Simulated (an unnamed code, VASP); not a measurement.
## Cross-check of Ta4O5 (amorphous TaO1.25) between VASP and the unnamed code

Wanted: the spread between two codes on one cell, functional and k mesh. Of the first pair: The structure shown is the start of the unnamed-code relaxation below; VASP solves that cell, so the two are compared at the walk's first step.

Main program and level: unnamed code; plane waves, with VASP 6.6.1 beside it; PBE.

**1. The structure**

The cell holds 54 atoms: 24 Ta and 30 O. Cell: a = 9.137 Å, b = 9.137 Å, c = 9.137 Å, α = 90.0°, β = 90.0°, γ = 90.0°. 54 atoms (24 Ta, 30 O) packed at random and pushed apart as soft spheres at 10.5 g/cm^3; MD (Langevin at fixed volume unless said) with the MACE-MP-0b2 small potential (Batatia et al., arXiv:2401.00096), steps of 2 fs: 0.7 ps at 3200 K, 3200 to 1920 K in 0.7 ps, 1920 to 300 K in 2 ps; then atoms relaxed.

**2. The unnamed code: relaxation, PBE**

The unnamed code runs on its default PAW (the set named soft_2) files.

The two programs are compared at the cell with which this relaxation starts, whose forces are those of its first step.

Contents of input.yaml:

```yaml
crystal:
  lattice:
    - [9.13659, 0.0, 0.0]
    - [0.0, 9.13659, 0.0]
    - [0.0, 0.0, 9.13659]
  atoms:
    - { symbol: Ta, position: [0.63984, 0.02864, 0.27966] }
    - { symbol: Ta, position: [0.50408, 0.24619, 0.78167] }
    - { symbol: Ta, position: [0.65376, 0.22582, 0.05412] }
    - { symbol: Ta, position: [0.31137, 0.97604, 0.56116] }
    - { symbol: Ta, position: [0.71717, 0.94479, 0.59075] }
    - { symbol: Ta, position: [0.815, 0.74092, 0.29486] }
    - { symbol: Ta, position: [0.57282, 0.56204, 0.864] }
    - { symbol: Ta, position: [0.99838, 0.34384, 0.94591] }
    - { symbol: Ta, position: [0.16801, 0.70101, 0.05981] }
    - { symbol: Ta, position: [0.94814, 0.7132, 0.79765] }
    - { symbol: Ta, position: [0.46541, 0.27809, 0.37746] }
    - { symbol: Ta, position: [0.28524, 0.12298, 0.17045] }
    - { symbol: Ta, position: [0.23555, 0.56643, 0.41717] }
    - { symbol: Ta, position: [0.90951, 0.07288, 0.40421] }
    - { symbol: Ta, position: [0.33537, 0.86124, 0.88148] }
    - { symbol: Ta, position: [0.01404, 0.44277, 0.56949] }
    - { symbol: Ta, position: [0.98002, 0.04059, 0.73075] }
    - { symbol: Ta, position: [0.64699, 0.54278, 0.52521] }
    - { symbol: Ta, position: [0.01262, 0.79257, 0.5211] }
    - { symbol: Ta, position: [0.2401, 0.6098, 0.73314] }
    - { symbol: Ta, position: [0.36278, 0.38253, 0.04843] }
    - { symbol: Ta, position: [0.54477, 0.62336, 0.15398] }
    - { symbol: Ta, position: [0.75388, 0.36291, 0.3087] }
    - { symbol: Ta, position: [0.90117, 0.99937, 0.10927] }
    - { symbol: O, position: [0.04987, 0.4971, 0.7908] }
    - { symbol: O, position: [0.17224, 0.2294, 0.0071] }
    - { symbol: O, position: [0.8429, 0.37939, 0.09067] }
    - { symbol: O, position: [0.22796, 0.7954, 0.44141] }
    - { symbol: O, position: [0.14625, 0.48724, 0.04466] }
    - { symbol: O, position: [0.97393, 0.78193, 0.14064] }
    - { symbol: O, position: [0.36428, 0.43885, 0.81927] }
    - { symbol: O, position: [0.51358, 0.75283, 0.95926] }
    - { symbol: O, position: [0.60785, 0.81926, 0.22327] }
    - { symbol: O, position: [0.00179, 0.26369, 0.72593] }
    - { symbol: O, position: [0.86122, 0.15354, 0.94766] }
    - { symbol: O, position: [0.37894, 0.79645, 0.66892] }
    - { symbol: O, position: [0.55282, 0.39771, 0.18643] }
    - { symbol: O, position: [0.66193, 0.75157, 0.49499] }
    - { symbol: O, position: [0.26538, 0.91976, 0.08354] }
    - { symbol: O, position: [0.06644, 0.07673, 0.22897] }
    - { symbol: O, position: [0.93662, 0.90415, 0.8978] }
    - { symbol: O, position: [0.33296, 0.64385, 0.20871] }
    - { symbol: O, position: [0.01722, 0.6061, 0.37351] }
    - { symbol: O, position: [0.09577, 0.02838, 0.53138] }
    - { symbol: O, position: [0.93683, 0.29633, 0.42256] }
    - { symbol: O, position: [0.86835, 0.60409, 0.6072] }
    - { symbol: O, position: [0.44045, 0.49438, 0.46884] }
    - { symbol: O, position: [0.62781, 0.08569, 0.71757] }
    - { symbol: O, position: [0.39751, 0.04607, 0.35147] }
    - { symbol: O, position: [0.77512, 0.60609, 0.88018] }
    - { symbol: O, position: [0.62543, 0.40492, 0.69769] }
    - { symbol: O, position: [0.38619, 0.19203, 0.57726] }
    - { symbol: O, position: [0.20971, 0.00272, 0.76793] }
    - { symbol: O, position: [0.27738, 0.3535, 0.27406] }
kpoints:
  mp_grid: { grid: [1, 1, 1] }
hamiltonian:
  xc: pbe
scf:
  occupations: { method: fermi_dirac, width: 0.1 }
output:
  forces: true
relax:
  f_tol: 0.04
  max_steps: 250
  cell: {}
```

Run with:

```sh
$ dft run input.yaml --threads 4 --pin off --max-ram 8192MiB --backend cpu --events-out ev --progress --plain --runs-dir out
```

Numbers of over 12 decimals in the logs are rounded to 6 here.

Output:

```text
Engine: dft, x86_64-unknown-linux-gnu
Pseudopotentials: kind: paw
Pseudopotential: Ta, paw, valence charge 13, recommended cutoff 420 eV (normal), Ta.paw
Pseudopotential: O, paw, valence charge 6, recommended cutoff 420 eV (normal), O.paw
Functional definition: PBE
  parameter kappa = 0.804
  parameter beta = 0.066725
  exchange = pbe_x(kappa = kappa, mu = beta*pi^2/3)
  correlation = pbe_c(beta = beta)
Crystal: 54 atoms, lattice volume = 762.698 Å³
Basis set: ecut = 420 eV, 14939 PW (Γ), exchange–correlation on 128×128×128 points (8 copies of the dense FFT grid, shifted against one another)
Bands: 300, of which v1, the nominal top of the filled ones, is band 246 counted from 1 (245 counted from 0)
Symmetry: 1 space group operations
Space group: P1 (ITA 1), of the structure as read, at distance tolerance 9.1e-5 Å
k-points: 1
Non-local potential: Ta, projectors of the file, l = 0: 3, l = 1: 2, l = 2: 2, l = 3: 1
Non-local potential: O, projectors of the file, l = 0: 2, l = 1: 2, l = 2: 1
PAW form: soft (Blöchl's): semilocal exchange-correlation on the pseudo side does not see the compensation charge
PAW one-centre angular grid: Ta, 590 points (default); XC on 64 Gauss nodes
PAW one-centre angular grid: O, 110 points (default); XC on 64 Gauss nodes
Initial density: superposition of atomic densities (neutral atoms: chi_scale 0, normalization atom), corrected by the library's trained network
Initial wavefunctions: pseudopotential atomic-orbital guess
Functional: x = pbe(κ = 0.804, μ = 0.219515), c = pbe(β = 0.066725)
SCF iter   1: F=—  HF=-255419.190928 eV  |F-HF|=—  |Δ(HF+E_count)|=         —  Δρ=1.22e-2  dr2=2.29e0  ethr=1.77e-3  ⟨swp⟩=5.0  Hψ=1149  notcnv=0
preconditioner: auto → LDOS  [metal: Δε(μ)=0.085 eV  Ē_g=9.732 eV  σ=0.100 eV  W_gap=0.21  n_scr=202 (ndim 8)  ℏωp=23.3 eV  f_vac=0.045  D(μ)=24.68/eV (n_scr^D=178)  β→1.0]
SCF iter   2: F=—  HF=-255418.982274 eV  |F-HF|=—  |Δ(HF+E_count)|=   2.09e-1  Δρ=5.59e-3  dr2=3.24e-1  ethr=4.65e-4  ⟨swp⟩=3.0  Hψ=622  notcnv=0  defer=3
SCF iter   3: F=—  HF=-255418.936867 eV  |F-HF|=—  |Δ(HF+E_count)|=   4.54e-2  Δρ=1.96e-3  dr2=4.92e-2  ethr=6.59e-5  ⟨swp⟩=2.0  Hψ=514  notcnv=0  defer=3
SCF iter   4: F=—  HF=-255418.929723 eV  |F-HF|=—  |Δ(HF+E_count)|=   7.14e-3  Δρ=5.02e-4  dr2=3.82e-3  ethr=1.00e-5  ⟨swp⟩=2.0  Hψ=471  notcnv=0  defer=3
SCF iter   5: F=—  HF=-255418.929521 eV  |F-HF|=—  |Δ(HF+E_count)|=   2.02e-4  Δρ=1.66e-4  dr2=2.76e-4  ethr=7.76e-7  ⟨swp⟩=2.0  Hψ=363  notcnv=0  defer=3
SCF iter   6: F=—  HF=-255418.929516 eV  |F-HF|=—  |Δ(HF+E_count)|=   5.36e-6  Δρ=6.01e-5  dr2=3.48e-5  ethr=5.61e-8  ⟨swp⟩=2.0  Hψ=427  notcnv=0  defer=3
SCF iter   7: F=—  HF=-255418.931379 eV  |F-HF|=—  |Δ(HF+E_count)|=   1.86e-3  Δρ=2.24e-5  dr2=4.98e-6  ethr=7.08e-9  ⟨swp⟩=2.0  Hψ=514  notcnv=0  defer=3
SCF iter   8: F=—  HF=-255418.931379 eV  |F-HF|=—  |Δ(HF+E_count)|=   8.02e-8  Δρ=9.31e-6  dr2=9.37e-7  ethr=1.01e-9  ⟨swp⟩=2.0  Hψ=445  notcnv=0  defer=3
SCF iter   9: F=—  HF=-255418.931379 eV  |F-HF|=—  |Δ(HF+E_count)|=   5.24e-9  Δρ=4.11e-6  dr2=1.86e-7  ethr=1.91e-10  ⟨swp⟩=2.0  Hψ=444  notcnv=0  defer=3
SCF iter  10: F=-255418.931379 eV  HF=-255418.931379 eV  |F-HF|=2.96e-8  |Δ(HF+E_count)|=   1.08e-8  Δρ=1.84e-6  dr2=3.86e-8  ethr=2.03e-11  ⟨swp⟩=4.0  Hψ=913  notcnv=0
SCF 1 converged in 10 iterations: F = -255418.931379 eV  dr2 = 3.86e-8
  greatest PAW one-centre occupation: 0.999 electrons in one spin orbital (limit 2), on the Ta atom at site 4 (counted from 0), in its partial waves of l = 0
relax step   1: F+E_penalty+E_count = -255418.93137898 eV  Δ(F+E_penalty+E_count) = +0.000e0 eV  max|allowed force component| = 2.021e0 eV/Å  Δτ_max = 0.0000 Å  P = -3.024 GPa  Ω = 762.698 Å³  (10 SCF iters, dr2 threshold 1.00e-7 eV, accepted)
Crystal: 54 atoms, lattice volume = 744.249 Å³
Basis set: ecut = 420 eV, 14579 PW (Γ), exchange–correlation on 128×128×128 points (8 copies of the dense FFT grid, shifted against one another)
Initial density: handed on by an earlier stage of this run
Initial wavefunctions: those handed on with the density
iter 1 solved again at ethr=1.94e-3 eV; its pass at ethr=3.10e-3 eV (dr2=9.53e0 eV) is discarded
SCF iter   1: F=—  HF=-255422.425363 eV  |F-HF|=—  |Δ(HF+E_count)|=         —  Δρ=2.22e-2  dr2=9.58e0  ethr=1.94e-3  ⟨swp⟩=1.0  Hψ=1729  notcnv=0
preconditioner: auto → LDOS  [metal: Δε(μ)=0.160 eV  Ē_g=9.887 eV  σ=0.100 eV  W_gap=0.37  n_scr=198 (ndim 8)  ℏωp=23.6 eV  f_vac=0.041  D(μ)=18.11/eV (n_scr^D=116)  β→1.0]
SCF iter   2: F=—  HF=-255421.871883 eV  |F-HF|=—  |Δ(HF+E_count)|=   5.53e-1  Δρ=1.32e-2  dr2=3.74e0  ethr=1.94e-3  ⟨swp⟩=3.0  Hψ=900  notcnv=0  defer=2
SCF iter   3: F=—  HF=-255421.298361 eV  |F-HF|=—  |Δ(HF+E_count)|=   5.74e-1  Δρ=3.03e-3  dr2=1.64e-1  ethr=7.61e-4  ⟨swp⟩=3.0  Hψ=530  notcnv=0  defer=2
[...]
Free energy (F): -255425.889484 eV
Harris-Foulkes:  -255425.889484 eV  (|F-HF|=1.46e-10)
Internal energy: -255425.492064 eV  (E = F + TS)
E sigma→0 (E₀):  -255425.690774 eV
Entropy (-TS):   -0.397419 eV (-7.360 meV/atom)
Fermi energy:    14.134208 eV
--- Per-component energies (eV) ---
  E_band       = -3869.940465
  E_kinetic    = 14018.383469
  E_local      = -29483.309690  (includes V_loc(G=0)·N_el)
  E_nonlocal   = 1783.723745
  E_hartree    = 10646.582245
  E_xc         = -7440.617719
  E_vxc        = -7700.761449  (∫ρ·V_xc dr)
  E_paw        = -206261.006442  (= ΣΔE_a)
  E_vpaw       = -3781.218089  (= ΣTr[D̂ρ^β])
  E_aug_tail   = 0.077054  (compensation charges beyond the density's cutoff)
  E_ewald      = -38689.324725
  E_smearing   = -0.397419  (= −TS)
  E_closure    = -0.000000  (closes the sum)
  Σ components = -255425.889484   (vs F -255425.889484, Δ=0.00e0)
--- Forces (eV/Å), atoms counted from 1 ---
  atom   1  Ta    -0.00308424     0.00029504    -0.00100425
  atom   2  Ta    -0.00130954    -0.00561055    -0.00389859
  atom   3  Ta    -0.00314501     0.00494626     0.00322461
  atom   4  Ta    -0.00826779    -0.00391941     0.00358194
  atom   5  Ta    -0.00580520     0.00145662     0.00458024
  atom   6  Ta     0.00247462    -0.00375575    -0.00749742
  atom   7  Ta     0.01164946     0.00079063    -0.00227631
  atom   8  Ta     0.00321530     0.00034754    -0.00151834
  atom   9  Ta     0.00654272     0.00960261    -0.00055037
  atom  10  Ta     0.00376716     0.00333703    -0.00961339
  atom  11  Ta     0.00295185     0.00226572     0.00287395
  atom  12  Ta     0.00324933    -0.00585263    -0.00288838
  atom  13  Ta    -0.00396108    -0.00598898     0.00190921
  atom  14  Ta     0.00895970     0.00207059     0.00777798
  atom  15  Ta    -0.00695081    -0.00335532     0.00343355
  atom  16  Ta    -0.00031083    -0.00738583    -0.00699440
  atom  17  Ta    -0.00480468     0.01086945    -0.00488412
  atom  18  Ta     0.00374490    -0.00030521    -0.00374921
  atom  19  Ta    -0.00119052     0.01056926     0.00610112
  atom  20  Ta    -0.00792372    -0.00633345     0.00208952
  atom  21  Ta     0.00114994     0.00097066    -0.00110998
  atom  22  Ta    -0.00098068    -0.00048909     0.00052619
  atom  23  Ta    -0.00876505     0.00293128     0.00345083
  atom  24  Ta     0.01311819     0.00120670    -0.00364059
[...]
atom  47  O     -0.00139492    -0.00093410    -0.00402970
  atom  48  O      0.00572445     0.00521015    -0.00226192
  atom  49  O     -0.00303252    -0.00266490    -0.00324520
  atom  50  O     -0.00807864    -0.00165529    -0.00049473
  atom  51  O     -0.00287393     0.00259207     0.00305309
  atom  52  O     -0.00307747    -0.00044221    -0.00073895
  atom  53  O      0.00518319    -0.00503377    -0.00143049
  atom  54  O      0.00000116    -0.00131417     0.00233800
  max |Σ_I F_I| component: 3.69e-6 eV/Å
--- Stress (GPa, compression-positive) ---
       -0.035103      -0.005494      -0.009660
       -0.005494       0.010239       0.005175
       -0.009660       0.005175       0.026398
  P = ⅓ Tr σ = 0.0005 GPa (0.005 kbar)
--- Relaxed structure (29 steps of the walk, 27 accepted, 2 SCFs on fresh bases) ---
  F+E_penalty+E_count = -255425.88948380 eV   max|allowed force component| = 1.312e-2 eV/Å   (the final SCF, on the basis selected at the relaxed cell)
  cell:  # Å, volume = 727.6749 Å³
    - [8.539494, -0.205667, -0.031233]
    - [-0.205667, 9.065532, 0.101390]
    - [-0.031233, 0.101390, 9.406026]
  atoms:
    - { symbol: Ta, position: [0.615460, 0.036579, 0.290269] }
    - { symbol: Ta, position: [0.453057, 0.222992, 0.789682] }
    - { symbol: Ta, position: [0.621621, 0.226094, 0.048426] }
    - { symbol: Ta, position: [0.349988, 0.986621, 0.578237] }
    - { symbol: Ta, position: [0.696206, 0.934668, 0.573627] }
    - { symbol: Ta, position: [0.813235, 0.756278, 0.317360] }
    - { symbol: Ta, position: [0.596475, 0.515525, 0.854476] }
    - { symbol: Ta, position: [0.966081, 0.358004, 0.938044] }
    - { symbol: Ta, position: [0.221125, 0.703146, 0.031844] }
    - { symbol: Ta, position: [0.958431, 0.715221, 0.822743] }
    - { symbol: Ta, position: [0.441588, 0.291745, 0.380129] }
    - { symbol: Ta, position: [0.301764, 0.121130, 0.128986] }
    - { symbol: Ta, position: [0.238136, 0.604831, 0.427161] }
    - { symbol: Ta, position: [0.931708, 0.055142, 0.401624] }
    - { symbol: Ta, position: [0.440536, 0.902299, 0.903527] }
    - { symbol: Ta, position: [-0.011568, 0.441074, 0.573794] }
    - { symbol: Ta, position: [0.951665, 0.045641, 0.736851] }
    - { symbol: Ta, position: [0.656358, 0.520161, 0.537416] }
    - { symbol: Ta, position: [0.032725, 0.799064, 0.549685] }
    - { symbol: Ta, position: [0.270888, 0.630026, 0.759296] }
    - { symbol: Ta, position: [0.332419, 0.400789, 0.020405] }
    - { symbol: Ta, position: [0.525278, 0.642583, 0.129740] }
    - { symbol: Ta, position: [0.767044, 0.327383, 0.320032] }
    - { symbol: Ta, position: [0.886015, 0.999545, 0.096844] }
    - { symbol: O, position: [0.060546, 0.505098, 0.781530] }
    - { symbol: O, position: [0.143646, 0.233121, -0.012874] }
    - { symbol: O, position: [0.838384, 0.348905, 0.117527] }
    - { symbol: O, position: [0.256316, 0.818704, 0.459960] }
    - { symbol: O, position: [0.108660, 0.497396, 0.046861] }
    - { symbol: O, position: [0.903434, 0.784204, 0.127375] }
    - { symbol: O, position: [0.344911, 0.422029, 0.793931] }
    - { symbol: O, position: [0.604185, 0.738302, 0.944039] }
    - { symbol: O, position: [0.591935, 0.820815, 0.233339] }
    - { symbol: O, position: [-0.027233, 0.267650, 0.714534] }
    - { symbol: O, position: [0.834052, 0.144737, 0.933123] }
    - { symbol: O, position: [0.411171, 0.808688, 0.702294] }
    - { symbol: O, position: [0.539948, 0.418520, 0.164257] }
    - { symbol: O, position: [0.653844, 0.735542, 0.498929] }
    - { symbol: O, position: [0.275517, 0.918645, 0.057425] }
    - { symbol: O, position: [0.058216, 0.066444, 0.211928] }
    - { symbol: O, position: [0.977914, 0.911669, 0.903295] }
    - { symbol: O, position: [0.318483, 0.647040, 0.233267] }
    - { symbol: O, position: [0.00299049, 0.636939, 0.379044] }
    - { symbol: O, position: [0.100831, 0.033549, 0.564954] }
    - { symbol: O, position: [0.965358, 0.286259, 0.421618] }
    - { symbol: O, position: [0.867645, 0.618606, 0.624376] }
    - { symbol: O, position: [0.427405, 0.496478, 0.472014] }
    - { symbol: O, position: [0.567075, 0.043668, 0.711899] }
    - { symbol: O, position: [0.373465, 0.066131, 0.332688] }
    - { symbol: O, position: [0.818407, 0.541245, 0.903082] }
    - { symbol: O, position: [0.612591, 0.366706, 0.693933] }
    - { symbol: O, position: [0.377662, 0.210576, 0.565545] }
    - { symbol: O, position: [0.291810, 0.045030, 0.785001] }
    - { symbol: O, position: [0.275346, 0.320701, 0.235017] }
```

Run time: 2 min. Hardware: 4 threads of Intel Xeon at 2.60GHz (Ice Lake), shared host; peak memory 1 GiB.

Reading the cycles: dr2 is the Hartree energy of the density residual (eV), the measure of convergence; HF is the Harris–Foulkes estimate of the energy, which meets the free energy F at convergence.

(Continued in part 2 of 2.)

[Lines on the potential files, build, host, timing and source positions are cut from VASP's logs without a mark.]

[Logs are printed without paths, hosts, clocks, repeated set-up lines and the standing remarks that a program may print on its own settings, such as how far it seeks lower states.]

[Hosts, paths, dates, database ids (printed as entryN), source tags and the programs' standing remarks are cut or masked in the printed files.]

[VASP runs that did not converge can be left out without a line of their own.]
